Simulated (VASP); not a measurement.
Here is a VASP 6.6.1 calculation.

POSCAR

```
CdAg
1.0
    3.3299988878      0.0000000000      0.0000000000
    0.0000000000      3.3299988878      0.0000000000
    0.0000000000      0.0000000000      3.3299988878
Cd Ag
1 1
Direct
    0.5000000000      0.5000000000      0.5000000000
    0.0000000000      0.0000000000      0.0000000000
```

The input INCAR.step1:

```
  PREC = Accurate
  ENCUT = 550
  ISMEAR = 0
  SIGMA = 0.05
  LREAL = False
  LASPH = True
  NELM = 120
  NBANDS = 18
  GGA = PE
  ALGO = Normal
  EDIFF = 1E-5
  LWAVE = True
  LCHARG = False
  GGA_COMPAT = False
```

INCAR.step2

```
  PREC = Accurate
  ENCUT = 550
  EDIFF = 1E-6
  ISMEAR = 0
  SIGMA = 0.05
  LREAL = False
  LASPH = True
  NELM = 120
  ALGO = Normal
  ISIF = 2
  LWAVE = False
  LCHARG = True
  METAGGA = R2SCAN
  LMIXTAU = True
  IVDW = 13
  VDW_S6 = 1.0
  VDW_S8 = 0.6018749
  VDW_A1 = 0.51559235
  VDW_A2 = 5.77342911
  LELF = True
  LVHAR = True
  NBANDS = 18
  ISTART = 1
  GGA_COMPAT = False
```

Contents of KPOINTS:

```
regular mesh
0
Gamma
  10 10 10
```

Potentials or basis: VASP PAW PBE potentials, release 64 (Cd, Ag).

The run is started by

```bash
$ cat potpaw_PBE.64/Cd/POTCAR potpaw_PBE.64/Ag/POTCAR > POTCAR
$ cp INCAR.step1 INCAR
$ mpirun -np 1 vasp_std > vasp.out
$ cp INCAR.step2 INCAR
$ mpirun -np 1 vasp_std > vasp.out
```

Q: Predict the pressure.

A: 0.2 GPa.

Q: What does it give for the dispersion energy per atom?

A: -0.173 eV.

Q: Estimate the band gap on the k mesh.

A: Zero (an odd number of electrons rules out a gap without spin polarisation).

Caveat: the PAW data sets were made with another functional, which shifts forces and pressure a little.

Time and hardware: the r2SCAN+D4 single point behind this (2 atoms in its input) needed 1.8 min (wall time) on one MPI rank of Intel Xeon (Emerald Rapids). The host was shared with other jobs.
